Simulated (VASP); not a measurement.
# GaN in VASP: further runs

Runs on GaN. Level: PBEsol. Tasks: single point.

Program: VASP 6.6.1. These are calculated values, not measurements. Logs are shortened: lines on timing, memory, paths and dates and some standing lists are left out, and cuts for length are marked.

## Step 1: The cell of the first run

Symmetry: R3m, No. 160, trigonal system. The conventional cell has a = 3.368 Å, b = 3.368 Å, c = 8.015 Å, α = 90.00°, β = 90.00°, γ = 120.00°. Within 2.3 Å of Ga (site symmetry 3m) lie 4 N at 1.70 to 2.18 Å. N (site symmetry 3m) has 4 Ga at 1.70 to 2.18 Å within 2.3 Å.

## Step 2: Single point, PBEsol (strained and its atoms moved)

INCAR reads:

```
SYSTEM = GaN
  PREC = Accurate
  ENCUT = 520
  EDIFF = 1E-6
  ISMEAR = 0
  SIGMA = 0.02
  LREAL = .FALSE.
  LASPH = .TRUE.
  NELM = 80
  ALGO = Normal
  ISIF = 2
  LWAVE = .FALSE.
  LCHARG = .FALSE.
  GGA = PS
  NBANDS = 16
```

KPOINTS reads:

```
Automatic mesh
0
G
  10 10 10
  0 0 0
```

POSCAR reads:

```
GaN
1.0
   -0.0450700122      2.3361590098      2.3361590098
    2.3361590098     -0.0450700122      2.3361590098
    2.3361590098      2.3361590098     -0.0450700122
Ga N
1 1
Direct
   -0.0192151136     -0.0192151136     -0.0192151136
    0.7692151136      0.7692151136      0.7692151136
```

Potentials or basis: VASP PAW PBE potentials, release 64 (Ga_d, N).

On the command line:

```sh
$ cat potpaw_PBE.64/Ga_d/POTCAR potpaw_PBE.64/N/POTCAR > POTCAR
$ mpirun -np 1 vasp_std > vasp.out
```

OUTCAR:

```text
SYSTEM = GaN
   PREC = Accurate
   ENCUT = 520
   EDIFF = 1E-6
   ISMEAR = 0
   LREAL = .FALSE.
   LASPH = .TRUE.
   NELM = 80
   ISIF = 2
   GGA = PS

 ion  position               nearest neighbor table
   1  0.981  0.981  0.981-   2 1.70   2 2.18   2 2.18   2 2.18
   2  0.769  0.769  0.769-   1 1.70   1 2.18   1 2.18   1 2.18

  LATTYP: Found a trigonal (rhomboedric) cell.
 ALAT       =     3.3041351583
 COS(alpha) =     0.4806182018

  Lattice vectors:

 A1 = (  -0.0450700122,   2.3361590098,   2.3361590098)
 A2 = (   2.3361590098,  -0.0450700122,   2.3361590098)
 A3 = (   2.3361590098,   2.3361590098,  -0.0450700122)

Analysis of symmetry for initial positions (statically):
=====================================================================
 Subroutine PRICEL returns:
 Original cell was already a primitive cell.

 Routine SETGRP: Setting up the symmetry group for a
 trigonal (rhombohedral) supercell.

 Subroutine GETGRP returns: Found  6 space group operations
 (whereof  6 operations were pure point group operations)
 out of a pool of 12 trial point group operations.

The static configuration has the point symmetry C_3v.

Analysis of symmetry for dynamics (positions and initial velocities):
=====================================================================
 Subroutine PRICEL returns:
 Original cell was already a primitive cell.

 Routine SETGRP: Setting up the symmetry group for a
 trigonal (rhombohedral) supercell.

 Subroutine GETGRP returns: Found  6 space group operations
 (whereof  6 operations were pure point group operations)
 out of a pool of 12 trial point group operations.

The dynamic configuration has the point symmetry C_3v.

 Subroutine INISYM returns: Found  6 space group operations
 (whereof  6 operations are pure point group operations),
 and found     1 'primitive' translations

----------------------------------------------------------------------------------------

                                     Primitive cell

  volume of cell :      26.2377

  direct lattice vectors                    reciprocal lattice vectors
    -0.045070012  2.336159010  2.336159010    -0.207930413  0.212020793  0.212020793
     2.336159010 -0.045070012  2.336159010     0.212020793 -0.207930413  0.212020793
     2.336159010  2.336159010 -0.045070012     0.212020793  0.212020793 -0.207930413

  length of vectors
     3.304135158  3.304135158  3.304135158     0.364884489  0.364884489  0.364884489

  position of ions in fractional coordinates (direct lattice)
     0.980784886  0.980784886  0.980784886
     0.769215114  0.769215114  0.769215114

  ion indices of the primitive-cell ions
   primitive index   ion index
                 1           1
                 2           2

----------------------------------------------------------------------------------------

 KPOINTS: Automatic mesh

Automatic generation of k-mesh.
 Grid dimensions read from file:
 generate k-points for:   10   10   10

 Generating k-lattice:

  Cartesian coordinates                     Fractional coordinates (reciprocal lattice)
    -0.020793041  0.021202079  0.021202079     0.100000000 -0.000000000 -0.000000000
     0.021202079 -0.020793041  0.021202079    -0.000000000  0.100000000 -0.000000000
     0.021202079  0.021202079 -0.020793041    -0.000000000 -0.000000000  0.100000000

  Length of vectors
     0.036488449  0.036488449  0.036488449

  Shift w.r.t. Gamma in fractional coordinates (k-lattice)
     0.000000000  0.000000000  0.000000000

 Subroutine IBZKPT returns following result:
 ===========================================

 Found    116 irreducible k-points:

 Following reciprocal coordinates:
            Coordinates               Weight
  0.000000  0.000000  0.000000      1.000000
  0.100000  0.000000  0.000000      6.000000
  0.200000  0.000000  0.000000      6.000000
  0.300000  0.000000  0.000000      6.000000
  0.400000  0.000000  0.000000      6.000000
  0.500000  0.000000  0.000000      3.000000
[... 16 lines left out ...]
  0.300000  0.300000  0.000000      6.000000
  0.400000  0.300000  0.000000     12.000000
 [... further k-points ...]
   k-points           NKPTS =    116   k-points in BZ     NKDIM =    116   number of bands    NBANDS=     16
   number of dos      NEDOS =    301   number of ions     NIONS =      2
   total plane-waves  NPLWV =  21952
   dimension x,y,z NGX =    28 NGY =   28 NGZ =   28
   dimension x,y,z NGXF=    56 NGYF=   56 NGZF=   56
   ions per type =               1   1
   NGX,Y,Z   is equivalent  to a cutoff of  14.09, 14.09, 14.09 a.u.
   NGXF,Y,Z  is equivalent  to a cutoff of  28.18, 28.18, 28.18 a.u.
 SYSTEM =  GaN
   PREC   = accura    normal or accurate (medium, high low for compatibility)
   ISTART =      0    job   : 0-new  1-cont  2-samecut
   ICHARG =      2    charge: 1-file 2-atom 10-const
   ISPIN  =      1    spin polarized calculation?
   LNONCOLLINEAR =      F non collinear calculations
   LSORBIT =      F    spin-orbit coupling
   LASPH  =      T    aspherical Exc in radial PAW
   ENCUT  =  520.0 eV  38.22 Ry    6.18 a.u.   6.14  6.14  6.14*2*pi/ulx,y,z
   NELM   =     80;   NELMIN=  2; NELMDL= -5     # of ELM steps
   EDIFF  = 0.1E-05   stopping-criterion for ELM
   LREAL  =      F    real-space projection
   EDIFFG = 0.1E-04   stopping-criterion for IOM
   NSW    =      0    number of steps for IOM
   IBRION =     -1    ionic relax: 0-MD 1-quasi-New 2-CG
   NFREE  =      0    steps in history (QN), initial steepest desc. (CG)
   ISIF   =      2    stress and relaxation
   ISYM   =      2    0-nonsym 1-usesym 2-fastsym
   POTIM  = 0.5000    time-step for ionic-motion
   TEBEG  =    0.0;   TEEND  =   0.0 temperature during run
   PSTRESS=    0.0 pullay stress
   NELECT =      18.0000    total number of electrons
   NUPDOWN=      -1.0000    fix difference up-down
   EMIN   =  10.00;   EMAX   =-10.00  energy-range for DOS
   EFERMI =   0.00;   METHOD = LEGACY
   ISMEAR =     0;   SIGMA  =   0.02  broadening in eV -4-tet -1-fermi 0-gaus
   EFERMI_NEDOS =   21; number of points for ismear=-14 and -15
   IALGO  =     38    algorithm
   IMIX   =      4    mixing-type and parameters
     AMIX     =   0.40;   BMIX     =  1.00
     AMIX_MAG =   1.60;   BMIX_MAG =  1.00
  volume/ion in A,a.u.               =      13.12        88.53
  Fermi-wavevector in a.u.,A,eV,Ry     =   1.443856  2.728493 28.364350  2.084721
  Thomas-Fermi vector in A             =   2.562217
   LORBIT       =      0    0 simple, 1 ext, 2 COOP (PROOUT), +10 PAW based schemes
   GGA     = PS    functional components
   LHFCALC =     F    Hartree Fock is set to
   AEXX    =    0.0000 exact exchange contribution
   IVDW    =     0    specifies the selected vdW correction
   LEPSILON=     F    determine dielectric tensor
   LRPA    =     F    only Hartree local field effects (RPA)
 non-spin polarized calculation
 Gauss-broadening in eV      SIGMA  =   0.02
  energy-cutoff  :      520.00
  volume of cell :       26.24
 maximum number of plane-waves:       724
 NGX is ok and might be reduce to    28
   NGX = 13   NGY = 13   NGZ = 13

 number of electron      18.0000003 magnetization

 Free energy of the ion-electron system (eV)
  ---------------------------------------------------
  ext. energy  EPLUGINS =         0.00000000
  ---------------------------------------------------
  free energy    TOTEN  =       -12.11013543 eV

  energy without entropy =      -12.11013543  energy(sigma->0) =      -12.11013543

 E-fermi :   4.1988     XC(G=0): -11.1611

 val. band max:        4.0003303947   @ k =   0.0000   0.0000   0.0000
 cond. band min:       4.6304207028   @ k =   0.0000   0.0000   0.0000
 fundamental gap:      0.6300903081
 Fermi energy:         4.1987787317

 k-point     1 :       0.0000    0.0000    0.0000
  band No.  band energies     occupation
      1     -11.7963      2.00000
      2      -9.7377      2.00000
      3      -9.7377      2.00000
      4      -9.5660      2.00000
      5      -9.5660      2.00000
      6      -9.4516      2.00000
[... 8 lines left out ...]
     15      20.9000      0.00000
     16      20.9000      0.00000

 k-point     2 :       0.1000    0.0000    0.0000
  band No.  band energies     occupation
      1     -11.7360      2.00000
      2      -9.7460      2.00000
      3      -9.7333      2.00000
      4      -9.5670      2.00000
      5      -9.5669      2.00000
      6      -9.3696      2.00000
[... 8 lines left out ...]
     15      20.0928      0.00000
     16      20.4807      0.00000

 k-point     3 :       0.2000    0.0000    0.0000
  band No.  band energies     occupation
      1     -11.5886      2.00000
      2      -9.7539      2.00000
      3      -9.7245      2.00000
      4      -9.5661      2.00000
      5      -9.5654      2.00000
      6      -9.1287      2.00000
[... 8 lines left out ...]
     15      19.7043      0.00000
     16      19.8126      0.00000

 k-point     4 :       0.3000    0.0000    0.0000
  band No.  band energies     occupation
      1     -11.4323      2.00000
      2      -9.7525      2.00000
      3      -9.7204      2.00000
      4      -9.5582      2.00000
      5      -9.5577      2.00000
      6      -8.7305      2.00000
[... 8 lines left out ...]
     15      20.2040      0.00000
     16      20.2952      0.00000
[... 324 lines left out ...]
 k-point    22 :      -0.2000    0.2000    0.0000
  band No.  band energies     occupation
      1     -11.3842      2.00000
      2      -9.7655      2.00000
      3      -9.7005      2.00000
      4      -9.5778      2.00000
      5      -9.5640      2.00000
      6      -8.5941      2.00000
[... 8 lines left out ...]
     15      20.1461      0.00000
     16      22.2300      0.00000

 k-point    23 :       0.3000    0.3000    0.0000
  band No.  band energies     occupation
      1     -11.2961      2.00000
      2      -9.7233      2.00000
      3      -9.6502      2.00000
      4      -9.6036      2.00000
      5      -9.5255      2.00000
      6      -8.5242      2.00000
[... 8 lines left out ...]
     15      23.9564      0.00000
     16      24.1491      0.00000

 k-point    24 :       0.4000    0.3000    0.0000
  band No.  band energies     occupation
      1     -11.2239      2.00000
      2      -9.7073      2.00000
      3      -9.6648      2.00000
      4      -9.5859      2.00000
      5      -9.5162      2.00000
      6      -8.1599      2.00000
[... 8 lines left out ...]
     15      23.7633      0.00000
     16      24.6882      0.00000

 [... further k-points ...]
[... 5 lines left out ...]
  --------------------------------------------------------------------------------------
  -------------------------------------------------------------------------------------
  Total       -0.9852346     -0.9852346     -0.9852346      2.5381726      2.5381726      2.5381726
  in kB      -60.1623941    -60.1623941    -60.1623941    154.9910517    154.9910517    154.9910517
  external PRESSURE =     -60.1623941 kB  Pullay stress =       0.0000000 kB

 VOLUME and BASIS-vectors are now :
 -----------------------------------------------------------------------------
  energy-cutoff  :      520.00
  volume of cell :       26.24
      direct lattice vectors                 reciprocal lattice vectors
    -0.045070012  2.336159010  2.336159010    -0.207930413  0.212020793  0.212020793
     2.336159010 -0.045070012  2.336159010     0.212020793 -0.207930413  0.212020793
     2.336159010  2.336159010 -0.045070012     0.212020793  0.212020793 -0.207930413

 POSITION                                       TOTAL-FORCE (eV/Angst)
 -----------------------------------------------------------------------------------
      4.53833      4.53833      4.53833         3.543855      3.543855      3.543855
      3.55935      3.55935      3.55935        -3.543855     -3.543855     -3.543855
 -----------------------------------------------------------------------------------
    total drift:                                0.000340      0.000340      0.000340

  FREE ENERGIE OF THE ION-ELECTRON SYSTEM (eV)
  ---------------------------------------------------
  free  energy   TOTEN  =       -12.1101354275 eV

  energy  without entropy=      -12.1101354275  energy(sigma->0) =      -12.11013543
```

Wall time 27 s (1 thread of Intel Xeon Platinum 8559C (Emerald Rapids), shared host); peak memory 0.19 GiB.

What came out:

```yaml
Free_energy: -12.1101 eV
Pressure: -6.0 GPa
Largest_force: 6.138 eV/Å
Band_gap_on_the_k_mesh: 0.63 eV
```

Forces on the atoms (eV/Å):
```
Ga   3.544  3.544  3.544
N   -3.544 -3.544 -3.544
```

Levels at points of the mesh, in eV from the valence-band top:
```tsv
k point	band 7	band 8	band 9	band 10	band 11	band 12
(0.00, 0.00, 0.00)	-1.04	0.00	0.00	0.63	8.74	8.74
(0.50, 0.00, 0.00)	-6.22	-1.64	-0.39	3.18	7.55	7.86
(0.50, 0.50, 0.00)	-5.95	-2.51	-2.36	2.80	5.30	10.20
(0.50, 0.50, 0.50)	-7.35	-1.21	-1.21	3.89	7.84	9.56
```

Caveat: the cell differs from its parent crystal (strained and its atoms moved); the cell stands under tension; semilocal functionals underestimate gaps, and a narrow one can read as zero; the PAW data sets were made with another functional, which shifts forces and pressure a little.

## Step 3: Single point, PBEsol (strained and its atoms moved)

INCAR reads:

```
PREC     = Accurate       # precision mode
ENCUT    = 520            # plane-wave cutoff, eV
EDIFF    = 1E-6           # SCF threshold, eV
ISMEAR   = 0              # smearing method
SIGMA    = 0.02           # smearing width, eV
LREAL    = False          # projectors in reciprocal space
LASPH    = True           # aspherical terms in the spheres
NELM     = 60             # most SCF steps
ALGO     = Normal         # electronic algorithm
ISIF     = 2              # what is computed and relaxed
LWAVE    = False          # write WAVECAR
LCHARG   = True           # write CHGCAR
GGA      = PS             # functional
LELF     = True           # ELF
LVHAR    = True         
NBANDS   = 16             # bands
```

KPOINTS reads:

```
Automatic mesh
0
Gamma
  10 10 10
```

POSCAR reads:

```
GaN
1.0
    0.0849569729      2.2511344319      2.3187394501
    2.3310435634      0.0050478414      2.3986485816
    2.3360914048      2.3360914048      0.0000000000
Ga N
1 1
Direct
    0.0107587203     -0.0074928556     -0.0016329324
    0.7392412797      0.7574928556      0.7516329324
```

Potentials or basis: VASP PAW PBE potentials, release 64 (Ga_d, N).

On the command line:

```sh
$ cat potpaw_PBE.64/Ga_d/POTCAR potpaw_PBE.64/N/POTCAR > POTCAR
$ mpirun -np 1 vasp_std > vasp.out
```

Run time: 50 s. Hardware: 1 thread of Intel Xeon Platinum 8559C (Emerald Rapids), shared host; peak memory 0.23 GiB.

It converged, with:

- Free energy: -12.9387 eV
- Pressure: -11.2 GPa
- Largest force: 1.183 eV/Å
- Band gap on the k mesh: 1.05 eV

Forces on the atoms (eV/Å):
```
Ga   0.728 -0.728 -0.583
N   -0.728  0.728  0.583
```

Stress tensor (GPa, compression positive):
```
 -9.97  -7.83  -7.28
 -7.83  -9.97   7.28
 -7.28   7.28 -13.54
```

Levels at points of the mesh, in eV from the valence-band top:
| k point | band 6 | band 7 | band 8 | band 9 | band 10 | band 11 | band 12 | band 13 |
| --- | --- | --- | --- | --- | --- | --- | --- | --- |
| (0.00, 0.00, 0.00) | -13.21 | -0.22 | -0.09 | 0.00 | 1.05 | 9.13 | 9.25 | 10.73 |
| (0.50, 0.00, 0.00) | -11.69 | -6.81 | -1.25 | -1.16 | 3.64 | 8.40 | 9.13 | 9.68 |
| (0.00, 0.50, 0.00) | -11.97 | -6.60 | -1.12 | -0.72 | 3.99 | 8.01 | 9.49 | 10.31 |
| (0.50, 0.50, 0.00) | -11.57 | -6.18 | -2.65 | -2.17 | 3.20 | 6.31 | 10.68 | 12.82 |
| (0.00, 0.00, 0.50) | -11.99 | -6.72 | -1.07 | -0.71 | 4.01 | 8.04 | 9.27 | 10.82 |
| (0.50, 0.00, 0.50) | -11.43 | -5.87 | -2.78 | -2.47 | 3.06 | 5.89 | 10.98 | 12.53 |

Caveat: the cell differs from its parent crystal (strained and its atoms moved); the cell stands under tension; the PAW data sets were made with another functional, which shifts forces and pressure a little.
